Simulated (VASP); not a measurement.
# A VASP study of CdW (vdW-DF-cx): structure first, properties next, part 3 of 3

What structure does CdW take at this level, and what are its properties? The cell is invented: it takes the structure of a Materials Project entry for MgZr (space group 221 there), with all of its atoms replaced by other elements, volume scaled by an estimate. It may not be a known or stable phase. Left out of this account: 1 further run (elastic: elastic constants of a metal on too coarse a mesh).

VASP 6.6.1, plane waves and PAW; the level of theory is named at each step.

Still holding for the runs below: The k-mesh is coarse for a metal.

So far. Step 4 (Single point with fields (vdW-DF-cx)): In this run the pressure is 0.03 GPa, small enough to go on. Step 5 (Bands along the symmetry lines (vdW-DF-cx)): There is no gap at this level. The relaxed cell has a = 3.238 Å (conventional setting).

## Step 6: Total and projected DOS (vdW-DF-cx)

Level of this step: vdW-DF-cx; plane waves and PAW (W, Cd); invented cell (VASP).

Here the states are counted by energy and projected on the atoms. The mesh is finer than in the run before.

The input, INCAR:

```
SYSTEM = CdW
PREC = Accurate
ENCUT = 400
EDIFF = 1E-06
NELM = 100
ISMEAR = -5
SIGMA = 0.2
LREAL = .FALSE.
ALGO = Normal
GGA = CX
AGGAC = 0
LUSE_VDW = .TRUE.
LASPH = .TRUE.
LORBIT = 11
LWAVE = .FALSE.
LCHARG = .FALSE.
NEDOS = 2001
```

The input, POSCAR:

```
CdW
1.0
    3.2380911613      0.0000000000      0.0000000000
    0.0000000000      3.2380911613      0.0000000000
    0.0000000000      0.0000000000      3.2380911613
W Cd
1 1
Direct
    0.5000000000      0.5000000000      0.5000000000
    0.0000000000      0.0000000000      0.0000000000
```

The input, KPOINTS:

```
Automatic mesh
0
Gamma
9 9 9
0 0 0
```

Potentials, in the order of the species: W and Cd (PBE family, release 64).

On the command line:

```console
> mpirun -np 1 vasp_std
```

What it wrote:

```text
[... set-up lines as in an earlier step ...]
 entering main loop
       N       E                     dE             d eps       ncg     rms          rms(c)
DAV:   1     0.888285629062E+02    0.88829E+02   -0.83411E+03   950   0.109E+03
DAV:   2    -0.459518196635E+01   -0.93424E+02   -0.89679E+02  1085   0.300E+02
DAV:   3    -0.745250255389E+01   -0.28573E+01   -0.27972E+01  1060   0.528E+01
DAV:   4    -0.746896104046E+01   -0.16458E-01   -0.16507E-01  1045   0.364E+00
DAV:   5    -0.746905366708E+01   -0.92627E-04   -0.92845E-04  1065   0.234E-01    0.163E+01
DAV:   6    -0.679161847762E+01    0.67744E+00   -0.11562E+00  1038   0.136E+01    0.843E+00
DAV:   7    -0.666822901517E+01    0.12339E+00   -0.41619E-01  1079   0.567E+00    0.177E+00
DAV:   8    -0.666026122050E+01    0.79678E-02   -0.17849E-02   973   0.136E+00    0.590E-01
DAV:   9    -0.665962130616E+01    0.63991E-03   -0.81493E-04  1105   0.365E-01    0.467E-02
DAV:  10    -0.665963782987E+01   -0.16524E-04   -0.70125E-05  1103   0.741E-02    0.413E-02
DAV:  11    -0.665964127936E+01   -0.34495E-05   -0.13410E-05  1005   0.291E-02    0.547E-03
DAV:  12    -0.665964130428E+01   -0.24915E-07   -0.49039E-07   510   0.865E-03
   1 F= -.66596413E+01 E0= -.66596413E+01  d E =0.000000E+00
 -----------------------------------------------------------------------------
|                                                                             |
|           W    W    AA    RRRRR   N    N  II  N    N   GGGG   !!!           |
|           W    W   A  A   R    R  NN   N  II  NN   N  G    G  !!!           |
|           W    W  A    A  R    R  N N  N  II  N N  N  G       !!!           |
|           W WW W  AAAAAA  RRRRR   N  N N  II  N  N N  G  GGG   !            |
|           WW  WW  A    A  R   R   N   NN  II  N   NN  G    G                |
|           W    W  A    A  R    R  N    N  II  N    N   GGGG   !!!           |
|                                                                             |
|     Tetrahedron method does not include variations of the Fermi             |
|     occupations, so forces and stress will be inaccurate. We suggest        |
|     using a different smearing scheme ISMEAR = 1 or 2 for metals in         |
|     relaxations.                                                            |
|                                                                             |
 -----------------------------------------------------------------------------
```

The job ended after 22 s (1 MPI rank of Intel Xeon Platinum 8375C at 2.90GHz (Ice Lake), shared host; peak memory 0.27 GiB).

Parts of OUTCAR (step 6):

```text
   k-points           NKPTS =     35   k-points in BZ     NKDIM =     35   number of bands    NBANDS=     13

   NELECT =      18.0000    total number of electrons

 E-fermi :   5.4356

 k-point     1 :       0.0000    0.0000    0.0000
  band No.  band energies     occupation
    ...
      4      -3.3018      2.00000
      5      -3.3018      2.00000
      6      -3.3018      2.00000
      7       3.6106      2.00000
      8       3.6106      2.00000
      9       7.1949      0.00000
     10       7.1949      0.00000
     11       7.1949      0.00000
     12      11.3541      0.00000
     13      11.3541      0.00000

Total vdW correction in eV:      3.0753806

  Total        0.0201591      0.0201591      0.0201591      0.0000000     -0.0000000      0.0000000
  in kB        0.9512933      0.9512933      0.9512933      0.0000000     -0.0000000      0.0000000
  external PRESSURE =       0.9512933 kB  Pullay stress =       0.0000000 kB

  FREE ENERGIE OF THE ION-ELECTRON SYSTEM (eV)
  ---------------------------------------------------
  free  energy   TOTEN  =        -6.6596413043 eV

  energy  without entropy=       -6.6596413043  energy(sigma->0) =       -6.65964130

Total vdW correction in eV:      3.0753766

[... 7 parts as in an earlier step ...]

[... 10 further parts left out ...]
```

With tetrahedra the forces and stress of a metal are not exact derivatives of the energy.

Numbers from this step:

```
irreducible k-points   : 35
free energy (TOTEN)    : -6.660 eV
Fermi energy           : 5.436 eV
pressure               : 0.09513 GPa
DOS at the Fermi level : 1.808 states/eV/cell
```

The density of states has structure finer than the step of the table below, so its rows give means over 0.5 eV, whole bins alone (the curve runs from -11.7 to 4.94 eV). Peaks (eV: height): total -9.29: 10.9, -9.17: 16.7, -9.02: 14.8, -8.89: 19.4, -8.70: 9.57, -8.23: 5.24, -0.80: 5.04; W d -9.02: 0.412, -1.79: 3.14, -0.80: 3.31, 0.03: 2.40, 1.06: 3.31, 3.16: 1.33; Cd d -9.29: 9.38, -9.17: 14.5, -9.02: 13.1, -8.89: 17.7, -8.70: 8.72, -8.23: 4.95.

States under -11.7 eV and over 4.9 eV are left out. Density of states against energy, zero at the Fermi level; means over each step; values in states/eV/cell:

```tsv
energy (eV)	total	W d	Cd d
-10.5	0	0	0
-10.0	0.00607	1.7e-4	0.00499
-9.5	4.46	0.103	3.79
-9.0	12.0	0.283	10.7
-8.5	3.62	0.0295	3.28
-8.0	0.554	0.00378	0.388
-7.5	0.251	0.00636	0.0395
-7.0	0.296	0.0132	0.0309
-6.5	0.355	0.0245	0.0300
-6.0	0.493	0.0494	0.0366
-5.5	0.582	0.0842	0.0449
-5.0	0.799	0.187	0.0649
-4.5	0.656	0.242	0.0500
-4.0	0.451	0.122	0.0337
-3.5	0.673	0.243	0.0411
-3.0	1.44	0.583	0.0766
-2.5	1.36	0.631	0.0858
-2.0	2.18	1.42	0.133
-1.5	1.92	1.15	0.0868
-1.0	1.44	0.943	0.0490
-0.5	1.93	1.43	0.0640
0.0	1.85	1.41	0.0613
0.5	1.55	1.16	0.0852
1.0	2.77	2.21	0.179
1.5	1.59	1.29	0.0843
2.0	0.433	0.269	0.0322
2.5	0.292	0.171	0.0208
3.0	0.915	0.618	0.0184
3.5	1.14	0.765	0.0181
4.0	0.991	0.488	0.0292
4.5	0.592	0.258	0.0165
```

The finer mesh and the other smearing move the Fermi level by +0.13 eV from the 6×6×6 run, one measure of the sampling error in the zero of the bands above. Of the states within 0.3 eV of the Fermi level, the largest shares in the PAW spheres are W d 76 %. The rest lies in smaller channels or between the spheres.

## Step 7: Bands along the symmetry lines (vdW-DF-cx + SOC)

This step: vdW-DF-cx, spin-orbit coupling; plane waves and PAW (W, Cd); invented cell (VASP 6.6.1).

The mesh alone shows little of the dispersion and can miss band extrema, so KPOINTS_OPT adds a path through the symmetry points after the self-consistent cycle. Spin-orbit coupling needs spinors and the noncollinear program, where each band holds one electron.

The input, INCAR:

```
SYSTEM = CdW
PREC = Accurate
ENCUT = 400
EDIFF = 1E-06
NELM = 100
ISMEAR = 1
SIGMA = 0.2
LREAL = .FALSE.
ALGO = Normal
GGA = CX
AGGAC = 0
LUSE_VDW = .TRUE.
LASPH = .TRUE.
LNONCOLLINEAR = .TRUE.
MAGMOM = 0 0 0 0 0 0
NBANDS = 30
GGA_COMPAT = .FALSE.
LSORBIT = .TRUE.
LMAXMIX = 4
LORBIT = 11
LWAVE = .FALSE.
LCHARG = .FALSE.
```

POSCAR is that of step 6.

The input, KPOINTS:

```
Automatic mesh
0
Gamma
5 5 5
0 0 0
```

The input, KPOINTS_OPT:

```
Line mode
16
Line-mode
Reciprocal
  0.00000000   0.00000000   0.00000000 GAMMA
  0.00000000   0.50000000   0.00000000 X

  0.00000000   0.50000000   0.00000000 X
  0.50000000   0.50000000   0.00000000 M

  0.50000000   0.50000000   0.00000000 M
  0.00000000   0.00000000   0.00000000 GAMMA

  0.00000000   0.00000000   0.00000000 GAMMA
  0.50000000   0.50000000   0.50000000 R

  0.50000000   0.50000000   0.50000000 R
  0.00000000   0.50000000   0.00000000 X

  0.50000000   0.50000000   0.00000000 M
  0.50000000   0.50000000   0.50000000 R
```

On the command line:

```console
> mpirun -np 1 vasp_ncl
```

What it wrote:

```text
[... set-up lines as in an earlier step ...]
 entering main loop
       N       E                     dE             d eps       ncg     rms          rms(c)
DAV:   1     0.107832884634E+03    0.10783E+03   -0.77077E+03   616   0.948E+02
DAV:   2    -0.378436254278E+01   -0.11162E+03   -0.10575E+03   668   0.295E+02
DAV:   3    -0.774879259668E+01   -0.39644E+01   -0.39149E+01   730   0.575E+01
DAV:   4    -0.776993871781E+01   -0.21146E-01   -0.21115E-01   660   0.408E+00
DAV:   5    -0.777005506660E+01   -0.11635E-03   -0.11634E-03   716   0.266E-01    0.166E+01
DAV:   6    -0.711551501792E+01    0.65454E+00   -0.88057E-01   680   0.116E+01    0.881E+00
DAV:   7    -0.699258825983E+01    0.12293E+00   -0.31680E-01   680   0.478E+00    0.266E+00
DAV:   8    -0.698605492505E+01    0.65333E-02   -0.76905E-03   660   0.901E-01    0.120E+00
DAV:   9    -0.698367920517E+01    0.23757E-02   -0.30369E-03   668   0.534E-01    0.255E-01
DAV:  10    -0.698354904758E+01    0.13016E-03   -0.16002E-04   680   0.159E-01    0.481E-02
DAV:  11    -0.698355906029E+01   -0.10013E-04   -0.12508E-05   662   0.372E-02    0.241E-02
DAV:  12    -0.698356187606E+01   -0.28158E-05   -0.25060E-06   650   0.156E-02    0.659E-03
DAV:  13    -0.698356184911E+01    0.26951E-07   -0.21005E-07   378   0.433E-03
   1 F= -.69835618E+01 E0= -.69825008E+01  d E =-.318326E-02  mag=    -0.0000     0.0000    -0.0000
 Start KPOINTS_OPT (optional k-point list driver)
k-point batch [1-10\96]
       N       E                     dE             ncg
DAV:   1     0.111455792423E+04    0.56435E+03      616
DAV:   2    -0.123327660567E+03   -0.12379E+04      688
DAV:   3    -0.169189795322E+03   -0.45862E+02      696
DAV:   4    -0.169461765691E+03   -0.27197E+00      666
DAV:   5    -0.169463673068E+03   -0.19074E-02      702
DAV:   6    -0.169463698385E+03   -0.25318E-04      666
DAV:   7    -0.169463698803E+03   -0.41716E-06      530
[...]
k-point batch [91-96\96]
       N       E                     dE             ncg
DAV:   1     0.333106841771E+04   -0.38469E+04      392
DAV:   2     0.269166908103E+04   -0.63940E+03      372
DAV:   3     0.266648878320E+04   -0.25180E+02      504
DAV:   4     0.266622776105E+04   -0.26102E+00      384
DAV:   5     0.266622408069E+04   -0.36804E-02      404
DAV:   6     0.266622395457E+04   -0.12611E-03      436
DAV:   7     0.266622395413E+04   -0.44650E-06      314
```

Elapsed: 87 s, on 1 MPI rank; peak memory 0.35 GiB.

Parts of OUTCAR (step 7):

```text
   k-points           NKPTS =     10   k-points in BZ     NKDIM =     10   number of bands    NBANDS=     30

   NELECT =      18.0000    total number of electrons

 E-fermi :   5.2904

 k-point     1 :       0.0000    0.0000    0.0000
  band No.  band energies     occupation
    ...
     12      -3.0006      1.00000
     13       3.5970      1.00000
     14       3.5970      1.00000
     15       3.5970      1.00000
     16       3.5970      1.00000
     17       7.0364     -0.00000
     18       7.0364     -0.00000
     19       7.0364     -0.00000
     20       7.0364     -0.00000
     21       7.5820     -0.00000
    ...

Total vdW correction in eV:      3.0780781

  Total        0.2428987      0.2428987      0.2428987     -0.0000000      0.0000000     -0.0000000
  in kB       11.4622140     11.4622140     11.4622140     -0.0000000      0.0000000     -0.0000000
  external PRESSURE =      11.4622140 kB  Pullay stress =       0.0000000 kB

  FREE ENERGIE OF THE ION-ELECTRON SYSTEM (eV)
  ---------------------------------------------------
  free  energy   TOTEN  =        -6.9835618491 eV

  energy  without entropy=       -6.9803785846  energy(sigma->0) =       -6.98250076

Total vdW correction in eV:      3.0780964

 Spin-Orbit-Coupling matrix elements
 Ion:    1  E_soc:     -0.5086879
 Ion:    2  E_soc:     -0.0774128

 magnetization (x)
# of ion       s       p       d       tot
------------------------------------------
    1        0.000   0.000  -0.000   0.000
    2       -0.000   0.000   0.000  -0.000
--------------------------------------------------
tot          0.000   0.000  -0.000   0.000

 magnetization (y)
# of ion       s       p       d       tot
------------------------------------------
    1        0.000   0.000  -0.000  -0.000
    2       -0.000  -0.000   0.000  -0.000
--------------------------------------------------
tot          0.000  -0.000  -0.000  -0.000

 magnetization (z)
# of ion       s       p       d       tot
------------------------------------------
    1       -0.000  -0.000  -0.000  -0.000
    2        0.000  -0.000   0.000   0.000
--------------------------------------------------
tot         -0.000  -0.000  -0.000  -0.000

[... 7 parts as in an earlier step ...]

[... 10 further parts left out ...]
```

This step gave:

```
SCF cycles              : 13
bands                   : 30
irreducible k-points    : 10
free energy (TOTEN)     : -6.984 eV
energy at zero smearing : -6.983 eV
Fermi energy            : 5.290 eV
pressure                : 1.146 GPa
```

On-site spin-orbit energy by atom:

```tsv
atom	on-site spin-orbit energy (eV)
W1	-0.509
Cd2	-0.077
```

The electronic bands at the labelled points (eV, zero at the Fermi level; # counts the bands kept):

```tsv
point	#11	#12	#13	#14	#15	#16	#17	#18
Γ	-1.69	-1.69	1.75	1.75	1.75	1.75	2.29	2.29
0.53 of the way	-1.93	-1.93	0.01	0.01	0.38	0.38	1.79	1.79
X	-2.13	-2.13	-0.82	-0.82	-0.46	-0.46	1.64	1.64
0.47 of the way	-1.38	-1.38	-0.60	-0.60	0.10	0.10	1.37	1.37
M	-1.15	-1.15	-0.75	-0.75	0.93	0.93	1.15	1.15
0.47 of the way	-1.38	-1.38	-0.85	-0.85	0.35	0.35	1.39	1.39
Γ	-1.69	-1.69	1.75	1.75	1.75	1.75	2.29	2.29
0.47 of the way	-1.44	-1.44	-0.53	-0.53	0.15	0.15	0.27	0.27
R	-3.59	-3.59	2.56	2.56	3.13	3.13	3.13	3.13
0.47 of the way	-2.13	-2.13	-0.09	-0.09	0.91	0.91	2.55	2.55
X	-2.13	-2.13	-0.82	-0.82	-0.46	-0.46	1.64	1.64
jump to M	-1.15	-1.15	-0.75	-0.75	0.93	0.93	1.15	1.15
0.47 of the way	-2.49	-2.49	-0.06	-0.06	2.99	2.99	3.04	3.04
R	-3.59	-3.59	2.56	2.56	3.13	3.13	3.13	3.13
```

Of the projections kept (W, Cd), the largest for each band there; the rest of the weight can lie on other orbitals:

```tsv
point	#11	#12	#13	#14	#15	#16	#17	#18
Γ	W 0.87	W 0.87	W 0.96	W 0.96	W 0.96	W 0.96	W 0.96	W 0.96
X	W 1.00	W 1.00	W 0.92	W 0.92	W 0.92	W 0.92	W 1.00	W 1.00
M	W 0.57	W 0.57	W 0.50	W 0.50	W 0.89	W 0.89	W 0.90	W 0.90
Γ	W 0.87	W 0.87	W 0.96	W 0.96	W 0.96	W 0.96	W 0.96	W 0.96
R	W 0.78	W 0.78	Cd 1.00	Cd 1.00	W 1.00	W 1.00	W 1.00	W 1.00
X	W 1.00	W 1.00	W 0.92	W 0.92	W 0.92	W 0.92	W 1.00	W 1.00
```

At these settings, which differ from those of the relaxation, the cell is under a pressure of 1.1 GPa. Part of this is the spin-orbit coupling, so a relaxation with it would give a larger cell.

## Step 8: Core levels (vdW-DF-cx)

This step: vdW-DF-cx; plane waves and PAW (W, Cd); invented cell (VASP 6.6.1).

ICORELEVEL = 1 prints the core eigenvalues in the potential of the ground state.

The input, INCAR:

```
SYSTEM = CdW
PREC = Accurate
ENCUT = 400
EDIFF = 1E-06
NELM = 100
ISMEAR = 1
SIGMA = 0.2
LREAL = .FALSE.
ALGO = Normal
GGA = CX
AGGAC = 0
LUSE_VDW = .TRUE.
LASPH = .TRUE.
LORBIT = 11
LWAVE = .FALSE.
LCHARG = .FALSE.
ICORELEVEL = 1
```

POSCAR is that of step 7.

The input, KPOINTS:

```
Automatic mesh
0
Gamma
6 6 6
0 0 0
```

On the command line:

```console
> mpirun -np 1 vasp_std
```

What it wrote:

```text
[... set-up lines as in an earlier step ...]
 entering main loop
       N       E                     dE             d eps       ncg     rms          rms(c)
[... 12 cycles as in an earlier step ...]
   1 F= -.66708842E+01 E0= -.66675493E+01  d E =-.100045E-01
```

It took 19 s on 1 MPI rank; peak memory 0.26 GiB.

OUTCAR, selected parts (step 8):

```text
   NELECT =      18.0000    total number of electrons

 the core state eigenenergies are
   1-  1s -69457.5798  2s -11978.3151  2p -10471.9111  3s  -2751.0103  3p  -2305.1225
       3d  -1793.0820  4s   -559.4498  4p   -413.2286  4d   -228.0983  4f    -22.9662
       5s    -68.5276  5p    -32.6649
   2-  1s -26511.2107  2s  -3928.4961  2p  -3523.7448  3s   -725.2735  3p   -592.5629
       3d   -385.0313  4s    -97.2639  4p    -58.2820

 E-fermi :   5.3096

Total vdW correction in eV:      3.0747516

Total vdW correction in eV:      3.0747500

[... 19 parts as in an earlier step ...]

[... 2 further parts left out ...]
```

These are scalar-relativistic Kohn-Sham levels of the ground state, with no core hole, so they are not binding energies.

This step gave:

* SCF cycles: 12
* bands: 13
* irreducible k-points: 20
* free energy (TOTEN): -6.671 eV
* energy at zero smearing: -6.668 eV
* Fermi energy: 5.310 eV
* pressure: 0.02829 GPa

Kohn-Sham core levels, initial state. Core levels, by row:

```tsv
atom	shell	level below the Fermi level (eV)
W1	1s	69463
W1	2s	11984
W1	2p	10477
W1	3s	2756
W1	3p	2310
W1	3d	1798
W1	4s	564.8
W1	4p	418.5
W1	4d	233.4
W1	4f	28.28
W1	5s	73.84
W1	5p	37.97
Cd2	1s	26516
Cd2	2s	3934
Cd2	2p	3529
Cd2	3s	730.6
Cd2	3p	597.9
Cd2	3d	390.3
Cd2	4s	102.6
Cd2	4p	63.59
```

## Step 9: Outcome

- relaxed volume: 16.98 Å³/atom
- relaxed conventional cell a, b, c: 3.238, 3.238, 3.238 Å
- space group after relaxing, within 0.02 Å: Pm-3m (No. 221)
- band gap: none, a metal
- DOS at the Fermi level: 1.81 states/eV/cell
- band gap (vdW-DF-cx + SOC): none, a metal
- shallowest level of the frozen cores: W1 4f, 28.3 eV deep

With vdW-DF-cx, CdW relaxes to 16.98 Å³/atom in space group Pm-3m (held by the symmetry of the run) and comes out as a metal. Bands along the symmetry lines (vdW-DF-cx): Of the bands kept, 2 cross the Fermi level on this path. Bands along the symmetry lines (vdW-DF-cx + SOC): Of the bands kept, 4 cross the Fermi level on this path (spinor bands, one electron each). The k-sampling is coarse for a metal, so the Fermi level, pressures and the shape of the cell carry errors. No search among competing phases was made. All values are for a static lattice at zero temperature.

[Lines on the potential files, build, host, timing and source positions are cut from VASP's logs without a mark.]

[Logs are printed without paths, hosts, clocks, repeated set-up lines and the standing remarks that a program may print on its own settings, such as how far it seeks lower states.]

[Hosts, paths, dates, database ids (printed as entryN), source tags and the programs' standing remarks are cut or masked in the printed files.]

[A measured line is paired with the nearest computed mode of its activity, which favours agreement.]

[In band tables of VASP the shares of atoms and orbitals are scaled to a sum of 1 inside the atoms' spheres.]
